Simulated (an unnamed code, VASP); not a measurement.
**CaRhO3: VASP beside the unnamed code**

Wanted: the spread between two codes on one cell, functional and k mesh. The cell is taken from a series of VASP runs on this material, whose earlier steps may have relaxed, scaled or displaced it; both programs get it as it stands.

Method: plane waves, with VASP 6.6.1 beside it; single point at PBEsol, DFT+U, in the unnamed code.

### Step 1. The structure

It takes space group Cmcm (No. 63, orthorhombic). The conventional cell has a = 3.113 Å, b = 9.802 Å, c = 7.298 Å, α = 90.00°, β = 90.00°, γ = 90.00°. Nearest to Ca lie 8 O at 2.31 to 2.51 Å. Rh has 6 O at 1.97 to 2.03 Å nearest. O has 2 Rh at 1.97 Å and 2 Ca at 2.31 Å nearest. Nearest to O lie 2 Rh at 2.03 Å and 3 Ca at 2.44 to 2.51 Å. Farther neighbours and most contacts between anions are not listed.

### Step 2. VASP: single point, PBEsol, DFT+U

A single point gives forces, pressure and levels at one fixed geometry, so differences don't come from the geometry; what else differs is listed under the comparison.

Lines of VASP's logs that name or quote its potential files are left out.

Contents of INCAR:

```
SYSTEM = CaRhO3
PREC = Normal
ENCUT = 480
EDIFF = 1E-06
NELM = 150
ISMEAR = -1
SIGMA = 0.05
LREAL = Auto
ALGO = Normal
GGA = PS
NBANDS = 106
ISPIN = 2
MAGMOM = 0 0 0 0 1 -1 1 -1 0 0 0 0 0 0 0 0 0 0 0 0
LDAU = .TRUE.
LDAUTYPE = 2
LDAUL = -1 2 -1
LDAUU = 0 2 0
LDAUJ = 0 0 0
LDAUPRINT = 1
LASPH = .TRUE.
LMAXMIX = 4
LORBIT = 11
LWAVE = .FALSE.
LCHARG = .FALSE.
KPAR = 4
AMIX = 0.2
BMIX = 1E-04
AMIX_MAG = 0.8
BMIX_MAG = 1E-04
```

Contents of POSCAR:

```
CaRhO3
1.0
    1.5565709103     -4.9009609359      0.0000000000
    1.5565709103      4.9009609359      0.0000000000
    0.0000000000      0.0000000000     14.5951721602
Ca Rh O
4 4 12
Direct
    0.7498370300      0.2501629700      0.1250000000
    0.7498370300      0.2501629700      0.6250000000
    0.2501629700      0.7498370300      0.3750000000
    0.2501629700      0.7498370300      0.8750000000
    0.0000000000      0.0000000000      0.2500000000
    0.0000000000      0.0000000000      0.7500000000
    0.0000000000      0.0000000000      0.0000000000
    0.0000000000      0.0000000000      0.5000000000
    0.0755089500      0.9244910500      0.1250000000
    0.0755089500      0.9244910500      0.6250000000
    0.9244910500      0.0755089500      0.3750000000
    0.9244910500      0.0755089500      0.8750000000
    0.3734113300      0.6265886700      0.2239022050
    0.3734113300      0.6265886700      0.7239022050
    0.6265886700      0.3734113300      0.2760977950
    0.6265886700      0.3734113300      0.7760977950
    0.3734113300      0.6265886700      0.0260977950
    0.3734113300      0.6265886700      0.5260977950
    0.6265886700      0.3734113300      0.4739022050
    0.6265886700      0.3734113300      0.9739022050
```

Contents of KPOINTS:

```
Automatic mesh
0
Gamma
8 8 2
0 0 0
```

PAW data sets: Ca_sv, Rh_pv and O (PBE family, release 64).

Command:

```console
mpirun -np 4 vasp_std
```

Numbers of over 12 decimals in the logs are rounded to 6 here.

The log of the run:

```text
[banner, memory and clock lines left out]
running    4 mpi-ranks, on    1 nodes
 distrk:  each k-point on    1 cores,    4 groups
 distr:  one band on    1 cores,    1 groups

 POSCAR found type information on POSCAR CaRhO
 POSCAR found :  3 types and      20 ions
|                                                                             |
|               ----> ADVICE to this user running VASP <----                  |
|                                                                             |
|     You enforced a specific xc type in the INCAR file but a different       |
|     [... a line on the potential file left out ...]
|     I HOPE YOU KNOW WHAT YOU ARE DOING!                                     |
|                                                                             |

 LDA part: xc-table for (Slater+PW92), standard interpolation
 POSCAR, INCAR and KPOINTS ok, starting setup
 FFT: planning ... GRIDC
 FFT: planning ... GRID_SOFT
 FFT: planning ... GRID
 WAVECAR not read
 entering main loop
       N       E                     dE             d eps       ncg     rms          rms(c)
DAV:   1     0.201838385458E+04    0.20184E+04   -0.91933E+04 18272   0.163E+03
DAV:   2     0.535713322920E+02   -0.19648E+04   -0.18736E+04 18886   0.510E+02
DAV:   3    -0.150247466570E+03   -0.20382E+03   -0.20019E+03 23296   0.155E+02
DAV:   4    -0.157668843124E+03   -0.74214E+01   -0.73844E+01 24304   0.278E+01
DAV:   5    -0.158097892176E+03   -0.42905E+00   -0.42871E+00 30296   0.503E+00    0.623E+01
DAV:   6    -0.131727065530E+03    0.26371E+02   -0.62621E+01 20144   0.347E+01    0.297E+01
DAV:   7    -0.132250757524E+03   -0.52369E+00   -0.96802E+00 19904   0.991E+00    0.267E+01
DAV:   8    -0.132279319555E+03   -0.28562E-01   -0.50629E-01 26064   0.278E+00    0.192E+01
DAV:   9    -0.132373876069E+03   -0.94557E-01   -0.22950E-01 20448   0.241E+00    0.838E+00
DAV:  10    -0.132380731878E+03   -0.68558E-02   -0.15286E-01 19528   0.204E+00    0.189E+00
DAV:  11    -0.132382405208E+03   -0.16733E-02   -0.25858E-02 21184   0.699E-01    0.112E+00
DAV:  12    -0.132382500700E+03   -0.95491E-04   -0.40456E-03 20272   0.253E-01    0.554E-01
DAV:  13    -0.132382025773E+03    0.47493E-03   -0.32768E-03 20288   0.256E-01    0.211E-01
DAV:  14    -0.132382080906E+03   -0.55133E-04   -0.80580E-04 21128   0.108E-01    0.131E-01
DAV:  15    -0.132382059535E+03    0.21371E-04   -0.31022E-04 20952   0.722E-02    0.760E-02
DAV:  16    -0.132382069588E+03   -0.10053E-04   -0.68457E-05 20392   0.308E-02    0.509E-02
DAV:  17    -0.132382067704E+03    0.18838E-05   -0.21348E-05 19304   0.176E-02    0.293E-02
DAV:  18    -0.132382068984E+03   -0.12795E-05   -0.63068E-06 18416   0.112E-02    0.112E-02
DAV:  19    -0.132382068615E+03    0.36861E-06   -0.22978E-06 13624   0.656E-03
   1 F= -.13238207E+03 E0= -.13235266E+03  d E =-.588092E-01  mag=     0.0000
```

Hardware: 4 MPI ranks of Intel Xeon Platinum 8259CL at 2.50GHz (Skylake/Cascade Lake), shared host.

From OUTCAR (step 2):

```text
ion  position               nearest neighbor table
   1  0.750  0.250  0.125-   9 2.31   9 2.31  13 2.44  13 2.44  17 2.44  17 2.44  20 2.51  15 2.51
                             7 3.06   5 3.06
   2  0.750  0.250  0.625-  10 2.31  10 2.31  14 2.44  14 2.44  18 2.44  18 2.44  19 2.51  16 2.51
                             8 3.06   6 3.06
   3  0.250  0.750  0.375-  11 2.31  11 2.31  19 2.44  15 2.44  15 2.44  19 2.44  18 2.51  13 2.51
                             8 3.06   5 3.06
   4  0.250  0.750  0.875-  12 2.31  12 2.31  20 2.44  16 2.44  16 2.44  20 2.44  17 2.51  14 2.51
                             7 3.06   6 3.06
   5  0.000  0.000  0.250-   9 1.97  11 1.97  15 2.03  13 2.03  15 2.03  13 2.03   1 3.06   3 3.06

  LATTYP: Found a base centered orthorhombic cell.
 ALAT       =     3.1131418206
 B/A-ratio  =     3.1485625894
 C/A-ratio  =     4.6882451881

 Subroutine GETGRP returns: Found  8 space group operations
 (whereof  4 operations were pure point group operations)

The static configuration has the point symmetry C_2h.
 The point group associated with its full space group is D_2h.

 Found     42 irreducible k-points:

   k-points           NKPTS =     42   k-points in BZ     NKDIM =     42   number of bands    NBANDS=    106

   dimension x,y,z NGX =    28 NGY =   28 NGZ =   80
   dimension x,y,z NGXF=    56 NGYF=   56 NGZF=  160

   ENCUT  =  480.0 eV  35.28 Ry    5.94 a.u.   9.19  9.19 26.07*2*pi/ulx,y,z

   NELECT =     172.0000    total number of electrons

 k-points in reciprocal lattice and weights: Automatic mesh
   0.00000000  0.00000000  0.00000000       0.008
   0.12500000  0.00000000  0.00000000       0.031
   0.25000000  0.00000000  0.00000000       0.031
   0.37500000  0.00000000  0.00000000       0.031
   0.50000000  0.00000000  0.00000000       0.016
   0.12500000  0.12500000  0.00000000       0.016
   0.25000000  0.12500000  0.00000000       0.031
   0.37500000  0.12500000  0.00000000       0.031
   0.50000000  0.12500000  0.00000000       0.031
[...]
-0.37500000  0.37500000  0.50000000       0.016
   0.50000000  0.50000000  0.50000000       0.008

atom =   5  type =  2  l = 2

 onsite density matrix

spin component  1

  0.5157  0.0000  0.0000  0.1351  0.0000
  0.0000  0.8146 -0.1757 -0.0000  0.0255
  0.0000 -0.1757  0.6231 -0.0000  0.0530
  0.1351 -0.0000 -0.0000  0.8902  0.0000
  0.0000  0.0255  0.0530  0.0000  0.9098

spin component  2

  0.4573  0.0000  0.0000  0.0130  0.0000
  0.0000  0.7519 -0.1376  0.0000  0.0507
  0.0000 -0.1376  0.5789 -0.0000  0.0311
  0.0130  0.0000 -0.0000  0.5282  0.0000
  0.0000  0.0507  0.0311  0.0000  0.8945

 occupancies and eigenvectors

  o =  0.4550  v =  0.0000  0.0000  0.0000  0.0000  0.0000  0.9846 -0.0000 -0.0000 -0.1746 -0.0000      0.0000  0.0000  0.0000  0.0000  0.0000  0.0000  0.0000  0.0000  0.0000  0.0000
  o =  0.4721  v = -0.9516  0.0000  0.0000  0.3075  0.0000  0.0000  0.0000  0.0000  0.0000  0.0000      0.0000  0.0000  0.0000  0.0000  0.0000  0.0000  0.0000  0.0000  0.0000  0.0000
  o =  0.4961  v =  0.0000  0.0000  0.0000  0.0000  0.0000  0.0000  0.4896  0.8623 -0.0000 -0.1297      0.0000  0.0000  0.0000  0.0000  0.0000  0.0000  0.0000  0.0000  0.0000  0.0000
  o =  0.5101  v =  0.0000 -0.5036 -0.8517 -0.0000  0.1450  0.0000  0.0000  0.0000  0.0000  0.0000      0.0000  0.0000  0.0000  0.0000  0.0000  0.0000  0.0000  0.0000  0.0000  0.0000
[...]
k-point     2 :       0.1250    0.0000    0.0000
  band No.  band energies     occupation
    ...
     83       4.6653      0.99999
     84       4.7659      0.99995
     85       5.0097      0.99311
     86       5.1503      0.89645
     87       5.2035      0.74915
     88       5.7187      0.00010
     89       7.4424      0.00000
     90       7.7685      0.00000
     91       7.8043      0.00000
     92       7.9469      0.00000
    ...

 k-point     3 :       0.2500    0.0000    0.0000
  band No.  band energies     occupation
    ...
     82       4.4837      1.00000
     83       4.5595      1.00000
     84       4.5635      1.00000
     85       4.8474      0.99973
     86       4.8526      0.99970
     87       5.3154      0.24155
     88       5.6915      0.00017
     89       7.3836      0.00000
     90       7.6206      0.00000
     91       7.6240      0.00000
    ...

 k-point     4 :       0.3750    0.0000    0.0000
  band No.  band energies     occupation
    ...
     82       4.1553      1.00000
     83       4.4210      1.00000
     84       4.4274      1.00000
     85       4.7506      0.99996
     86       4.7735      0.99994
     87       5.6324      0.00056
     88       5.8085      0.00002
     89       7.3672      0.00000
     90       7.4870      0.00000
     91       7.5444      0.00000
    ...

 k-point     5 :       0.5000    0.0000    0.0000
  band No.  band energies     occupation
    ...
     82       3.9051      1.00000
     83       4.3149      1.00000
     84       4.3337      1.00000
     85       4.8360      0.99979
     86       4.8393      0.99977
     87       5.7492      0.00005
     88       5.8853      0.00000
     89       7.3608      0.00000
     90       7.3943      0.00000
     91       7.5260      0.00000
    ...

 k-point     6 :       0.1250    0.1250    0.0000
  band No.  band energies     occupation
    ...
     82       4.4782      1.00000
     83       4.5377      1.00000
     84       4.5636      1.00000
     85       4.8267      0.99982
     86       4.8351      0.99979
     87       5.3218      0.21893
     88       5.6733      0.00025
     89       7.4014      0.00000
     90       7.6852      0.00000
     91       7.6936      0.00000
    ...

 spin component 2
 k-point     1 :       0.0000    0.0000    0.0000
  band No.  band energies     occupation
    ...
     81       4.0625      1.00000
     82       4.5916      1.00000
     83       4.7477      0.99996
     84       4.8877      0.99940
     85       4.9694      0.99691
     86       5.2652      0.46512
     87       5.3325      0.18465
     88       5.7576      0.00005
     89       7.4856      0.00000
     90       7.9629      0.00000
    ...

  Total       -5.1377788     -4.7983503     -6.3131940      0.0000000      0.0000000      0.0000000
  in kB      -36.9655027    -34.5233683    -45.4224282      0.0000000      0.0000000      0.0000000
  external PRESSURE =     -38.9704331 kB  Pullay stress =       0.0000000 kB

  energy-cutoff  :      480.00
  volume of cell :      222.68
      direct lattice vectors                 reciprocal lattice vectors
     1.556570910 -4.900960936  0.000000000     0.321218903 -0.102020809  0.000000000
     1.556570910  4.900960936  0.000000000     0.321218903  0.102020809  0.000000000
     0.000000000  0.000000000 14.595172160     0.000000000  0.000000000  0.068515807

 POSITION                                       TOTAL-FORCE (eV/Angst)
 -----------------------------------------------------------------------------------
      1.55657     -2.44888      1.82440         0.000000     -0.018977      0.000000
      1.55657     -2.44888      9.12198         0.000000     -0.018977      0.000000
      1.55657      2.44888      5.47319         0.000000     -0.028836     -0.000000
      1.55657      2.44888     12.77078         0.000000     -0.028836      0.000000
      0.00000      0.00000      3.64879         0.000000      0.014941     -0.019644
      0.00000      0.00000     10.94638         0.000000      0.014941     -0.019644
      0.00000      0.00000      0.00000         0.000000      0.014941      0.019644
      0.00000      0.00000      7.29759         0.000000      0.014941      0.019644
      1.55657      4.16083      1.82440         0.000000      0.114510      0.000000
      1.55657      4.16083      9.12198         0.000000      0.114510      0.000000
      1.55657     -4.16083      5.47319         0.000000     -0.012071      0.000000
      1.55657     -4.16083     12.77078         0.000000     -0.012071      0.000000
      1.55657      1.24081      3.26789         0.000000     -0.109766      0.018827
      1.55657      1.24081     10.56548         0.000000     -0.109766      0.018827
      1.55657     -1.24081      4.02969         0.000000      0.067512     -0.089366
      1.55657     -1.24081     11.32728         0.000000      0.067512     -0.089366
      1.55657      1.24081      0.38090         0.000000     -0.109766     -0.018827
      1.55657      1.24081      7.67849         0.000000     -0.109766     -0.018827
      1.55657     -1.24081      6.91668         0.000000      0.067512      0.089366
      1.55657     -1.24081     14.21427         0.000000      0.067512      0.089366
 -----------------------------------------------------------------------------------
    total drift:                                0.000000     -0.000069      0.000000

  FREE ENERGIE OF THE ION-ELECTRON SYSTEM (eV)
  ---------------------------------------------------
  free  energy   TOTEN  =      -132.3820686153 eV

  energy  without entropy=     -132.3232594143  energy(sigma->0) =     -132.35266401

 total charge
# of ion       s       p       d       tot
------------------------------------------
    1        2.033   5.870   0.294   8.197
    2        2.033   5.870   0.294   8.197
    3        2.032   5.870   0.295   8.198
    4        2.032   5.870   0.295   8.198
    5        0.376   6.390   6.913  13.679
    6        0.376   6.390   6.913  13.679
    7        0.376   6.390   6.913  13.679
    8        0.376   6.390   6.913  13.679
    9        1.563   3.426   0.000   4.989
   10        1.563   3.426   0.000   4.989
   11        1.562   3.432   0.000   4.993
   12        1.562   3.432   0.000   4.993
   13        1.561   3.397   0.000   4.958
   14        1.561   3.397   0.000   4.958
   15        1.561   3.399   0.000   4.960
   16        1.561   3.399   0.000   4.960
   17        1.561   3.397   0.000   4.958
   18        1.561   3.397   0.000   4.958
   19        1.561   3.399   0.000   4.960
   20        1.561   3.399   0.000   4.960
--------------------------------------------------
tot         28.372  89.936  28.833 147.141

 magnetization (x)
# of ion       s       p       d       tot
------------------------------------------
    1        0.003   0.003   0.001   0.007
    2       -0.003  -0.003  -0.001  -0.007
    3        0.000   0.000   0.000   0.000
    4        0.000   0.000   0.000   0.000
    5        0.002   0.002   0.542   0.546
    6       -0.002  -0.002  -0.542  -0.546
    7        0.002   0.002   0.542   0.546
    8       -0.002  -0.002  -0.542  -0.546
    9        0.003   0.152   0.000   0.154
   10       -0.003  -0.152   0.000  -0.154
   11        0.000   0.000   0.000   0.000
   12        0.000   0.000   0.000   0.000
   13        0.002   0.098   0.000   0.100
   14       -0.002  -0.098   0.000  -0.100
   15        0.001   0.076   0.000   0.077
   16       -0.001  -0.076   0.000  -0.077
   17        0.002   0.098   0.000   0.100
   18       -0.002  -0.098   0.000  -0.100
   19       -0.001  -0.076   0.000  -0.077
   20        0.001   0.076   0.000   0.077
--------------------------------------------------
tot          0.000   0.000   0.000   0.000
```

The run ends at a pressure of -3.90 GPa, with forces up to 0.11 eV/Å.

[end of part 1 of 2]

[Lines on the potential files, build, host, timing and source positions are cut from VASP's logs without a mark.]

[Logs are printed without paths, hosts, clocks, repeated set-up lines and the standing remarks that a program may print on its own settings, such as how far it seeks lower states.]

[Hosts, paths, dates, database ids (printed as entryN), source tags and the programs' standing remarks are cut or masked in the printed files.]
